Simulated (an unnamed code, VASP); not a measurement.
# BaCeO3: VASP beside the unnamed code, part 2 of 2

Wanted: the spread between two codes on one cell, functional and k mesh.

VASP 6.6.1 and the unnamed code.

So far. Step 2 (unnamed code: single point, LDA): The run ends at a pressure of 0.08 GPa.

The database entry behind the starting cell is an old determination (1934), so it need not match the best structure at ambient conditions.

In doubt: a part-filled 4f shell, where there is one, can sit in one of many states, so energies may not be the lowest and differences between runs may mislead; derivatives with an open 4f shell can jump between states, which bears on forces and vibrations.

## (3) VASP: single point, LDA

Level of this step: LDA, spin-polarised from a ferromagnetic start; plane waves and PAW (O, Ce, Ba_sv, O) (VASP).

The same cell, functional (in two slightly different forms), mesh and smearing now go to VASP, with its own data sets and cutoff.

Lines of VASP's logs that name or quote its potential files are left out.

The input, INCAR:

```
SYSTEM = BaCeO3
PREC = Accurate
ENCUT = 400
EDIFF = 1E-05
NELM = 150
ISMEAR = 0
SIGMA = 0.05
LREAL = Auto
ALGO = Fast
GGA = CA
ISPIN = 2
MAGMOM = 0 1 1 1 1 1 1 1 1 0 0 0 0 0 0 0 0 0 0 0 0 0 0 0 0 0 0 0 0 0 0 0 0 0 0 0 0 0 0 0
LASPH = .TRUE.
LMAXMIX = 6
AMIX = 0.2
BMIX = 1E-04
AMIX_MAG = 0.8
BMIX_MAG = 1E-04
LWAVE = .FALSE.
LCHARG = .FALSE.
NCORE = 8
ICORELEVEL = 1
```

The input, POSCAR:

```
BaCeO3
1.0
    8.7540000000      0.0000000000      0.0000000000
    0.0000000000      8.7540000000      0.0000000000
    0.0000000000      0.0000000000      8.7540000000
O Ce Ba O
1 8 8 23
Direct
    0.2500000000      0.2500000000      0.0000000000
    0.2500000000      0.2500000000      0.2500000000
    0.2500000000      0.2500000000      0.7500000000
    0.2500000000      0.7500000000      0.2500000000
    0.2500000000      0.7500000000      0.7500000000
    0.7500000000      0.2500000000      0.2500000000
    0.7500000000      0.2500000000      0.7500000000
    0.7500000000      0.7500000000      0.2500000000
    0.7500000000      0.7500000000      0.7500000000
    0.0000000000      0.0000000000      0.0000000000
    0.0000000000      0.0000000000      0.5000000000
    0.0000000000      0.5000000000      0.0000000000
    0.0000000000      0.5000000000      0.5000000000
    0.5000000000      0.0000000000      0.0000000000
    0.5000000000      0.0000000000      0.5000000000
    0.5000000000      0.5000000000      0.0000000000
    0.5000000000      0.5000000000      0.5000000000
    0.2500000000      0.2500000000      0.5000000000
    0.2500000000      0.7500000000      0.0000000000
    0.2500000000      0.7500000000      0.5000000000
    0.7500000000      0.2500000000      0.0000000000
    0.7500000000      0.2500000000      0.5000000000
    0.7500000000      0.7500000000      0.0000000000
    0.7500000000      0.7500000000      0.5000000000
    0.0000000000      0.2500000000      0.2500000000
    0.0000000000      0.2500000000      0.7500000000
    0.0000000000      0.7500000000      0.2500000000
    0.0000000000      0.7500000000      0.7500000000
    0.5000000000      0.2500000000      0.2500000000
    0.5000000000      0.2500000000      0.7500000000
    0.5000000000      0.7500000000      0.2500000000
    0.5000000000      0.7500000000      0.7500000000
    0.2500000000      0.0000000000      0.2500000000
    0.2500000000      0.0000000000      0.7500000000
    0.2500000000      0.5000000000      0.2500000000
    0.2500000000      0.5000000000      0.7500000000
    0.7500000000      0.0000000000      0.2500000000
    0.7500000000      0.0000000000      0.7500000000
    0.7500000000      0.5000000000      0.2500000000
    0.7500000000      0.5000000000      0.7500000000
```

The input, KPOINTS:

```
Automatic mesh
0
Gamma
2 2 2
0 0 0
```

Potentials, in the order of the species: O, Ce, Ba_sv and O (PBE family, release 64).

Started as:

```sh
> mpirun -np 8 vasp_std
```

Numbers of over 12 decimals in the logs are rounded to 6 here.

The program printed:

```text
[banner, memory and clock lines left out]
running    8 mpi-ranks, on    1 nodes
[...]
|                                                                             |
|           W    W    AA    RRRRR   N    N  II  N    N   GGGG   !!!           |
|           W    W   A  A   R    R  NN   N  II  NN   N  G    G  !!!           |
|           W    W  A    A  R    R  N N  N  II  N N  N  G       !!!           |
|           W WW W  AAAAAA  RRRRR   N  N N  II  N  N N  G  GGG   !            |
|           WW  WW  A    A  R   R   N   NN  II  N   NN  G    G                |
|           W    W  A    A  R    R  N    N  II  N    N   GGGG   !!!           |
|                                                                             |
|     For optimal performance we recommend to set                             |
|       NCORE = 2 up to number-of-cores-per-socket                            |
|     NCORE specifies how many cores store one orbital (NPAR=cpu/NCORE).      |
|     This setting can greatly improve the performance of VASP for DFT.       |
[...]
RMM:  54    -0.337988552543E+03   -0.35588E-04   -0.36557E-04  4723   0.251E-02    0.523E-02
RMM:  55    -0.337988583411E+03   -0.30868E-04   -0.32131E-04  4571   0.235E-02    0.546E-02
RMM:  56    -0.337988607980E+03   -0.24569E-04   -0.27294E-04  4638   0.225E-02    0.518E-02
WARNING in EDDRMM: call to ZHEGV failed, returncode =   6  3    179
RMM:  57    -0.337988631442E+03   -0.23462E-04   -0.24191E-04  4474   0.210E-02    0.539E-02
RMM:  58    -0.337988652162E+03   -0.20720E-04   -0.20950E-04  4275   0.198E-02    0.582E-02
RMM:  59    -0.337988669582E+03   -0.17420E-04   -0.18153E-04  4181   0.184E-02    0.597E-02
WARNING in EDDRMM: call to ZHEGV failed, returncode =   6  3    167
RMM:  60    -0.337988684548E+03   -0.14966E-04   -0.15827E-04  4063   0.175E-02    0.601E-02
RMM:  61    -0.337988699701E+03   -0.15153E-04   -0.14048E-04  4280   0.167E-02    0.667E-02
RMM:  62    -0.337988712569E+03   -0.12868E-04   -0.12075E-04  4375   0.159E-02    0.718E-02
RMM:  63    -0.337988723796E+03   -0.11227E-04   -0.10803E-04  4256   0.150E-02    0.755E-02
RMM:  64    -0.337988734828E+03   -0.11031E-04   -0.95099E-05  4281   0.142E-02    0.823E-02
RMM:  65    -0.337988743508E+03   -0.86801E-05   -0.82328E-05  4216   0.134E-02
   1 F= -.33798874E+03 E0= -.33798874E+03  d E =-.688264E-15  mag=     0.0000
```

From OUTCAR (step 3):

```text
  Total      -13.9700912    -13.9700912    -13.9706334      0.0000000      0.0000000      0.0000000
  in kB      -33.3649284    -33.3649284    -33.3662234      0.0000000      0.0000000      0.0000000
  external PRESSURE =     -33.3653601 kB  Pullay stress =       0.0000000 kB

 POSITION                                       TOTAL-FORCE (eV/Angst)
 -----------------------------------------------------------------------------------
      2.18850      2.18850      0.00000         0.000000     -0.000000      0.000000
      2.18850      2.18850      2.18850         0.000000     -0.000000      0.000055
      2.18850      2.18850      6.56550         0.000000     -0.000000     -0.000055
      2.18850      6.56550      2.18850         0.000000     -0.000000     -0.000008
      2.18850      6.56550      6.56550         0.000000     -0.000000      0.000008
      6.56550      2.18850      2.18850         0.000000     -0.000000     -0.000008
      6.56550      2.18850      6.56550         0.000000     -0.000000      0.000008
      6.56550      6.56550      2.18850         0.000000     -0.000000      0.000052
      6.56550      6.56550      6.56550         0.000000     -0.000000     -0.000052
      0.00000      0.00000      0.00000        -0.000001     -0.000001      0.000000
      0.00000      0.00000      4.37700         0.000001      0.000001      0.000000
      0.00000      4.37700      0.00000        -0.000001      0.000001      0.000000
      0.00000      4.37700      4.37700         0.000001     -0.000001     -0.000000
      4.37700      0.00000      0.00000         0.000001     -0.000001      0.000000
[...]
-----------------------------------------------------------------------------------
    total drift:                                0.000000     -0.000000     -0.000000

  FREE ENERGIE OF THE ION-ELECTRON SYSTEM (eV)
  ---------------------------------------------------
  free  energy   TOTEN  =      -337.9887435076 eV

  energy  without entropy=     -337.9887435076  energy(sigma->0) =     -337.98874351

[... 1 further part left out ...]
```

The magnetic state follows from one typed start and may not be the lowest. These are scalar-relativistic Kohn-Sham levels of the ground state, with no core hole, so they are not binding energies. Without U or exact exchange, f electrons of an open shell come out too delocalised. Harder data sets than Ba_sv exist (the GW ones), and pressures, volumes and forces can shift noticeably with them. The PAW data sets were made with PBE, a small mismatch for LDA.

## (4) Comparison

Known differences besides the potentials themselves: the two LDA forms differ slightly; the cutoff is 420 eV in the unnamed code and 400 eV in VASP (PREC = Accurate, projectors in real space); the unnamed code makes its cores anew for this functional, VASP keeps those of its PBE data sets; VASP's log shows a relativistic correction to its local exchange, the unnamed code's none. Total energies have different zeros and are not compared.

Compared:

| quantity | unnamed code | VASP | difference |
| --- | --- | --- | --- |
| pressure (GPa) | 0.08 | -3.34 | +3.42 |
| pressure without the unnamed code's Pulay correction (GPa) | -0.56 | -3.34 | +2.78 |
| gap on the k mesh (eV) | 2.353 | 2.309 | +0.045 |

A gap on the mesh is an upper bound, since the band edges may lie between its points. VASP's last cycles still show a density residual of 8e-03, so its state may not be settled. The unnamed code's pressure holds a Pulay correction of 0.64 GPa; VASP's holds none.

## (5) Other set-ups

Further runs change the set-up of one program: the unnamed code's method, potentials or start, or VASP's data sets, cutoff or form of LDA. The table gives the unnamed code less VASP for each quantity, since a change that brings one quantity closer may part another.

| run | pressure (GPa) | gap on the k mesh (eV) | pressure without the unnamed code's Pulay correction (GPa) |
| --- | --- | --- | --- |
| as above | 3.4 | 0.045 | 2.8 |
| cores kept as stored | 3.5 | 0.081 | 2.9 |
| unnamed code's larger PAW set (cutoff 900 eV) | 3.4 | 0.0082 | 3.4 |

Wall times of the further runs, in the table's order: the unnamed code 51 s and the unnamed code 2.9 min, on 8 threads of Arm Neoverse N1, shared host.

## (6) What came out

```json
{
 "difference in pressure (single point, LDA)": "3.4 GPa",
 "difference in gap on the k mesh (single point, LDA)": "0.045 eV"
}
```

The difference in pressure is 3.4 GPa (single point, LDA), beyond the 1 GPa picked in this series as the mark of a large difference. Single point, LDA, cores kept as stored: the difference in gap on the k mesh goes from 0.045 to 0.081 eV. Single point, LDA, the unnamed code's larger PAW set (cutoff 900 eV): the difference in gap on the k mesh goes from 0.045 to 0.0082 eV. 1 further run of this series is not shown here. How closely two codes agree says nothing of how well the functional describes the real material.

[Lines on the potential files, build, host, timing and source positions are cut from VASP's logs without a mark.]

[Logs are printed without paths, hosts, clocks, repeated set-up lines and the standing remarks that a program may print on its own settings, such as how far it seeks lower states.]

[Hosts, paths, dates, database ids (printed as entryN), source tags and the programs' standing remarks are cut or masked in the printed files.]
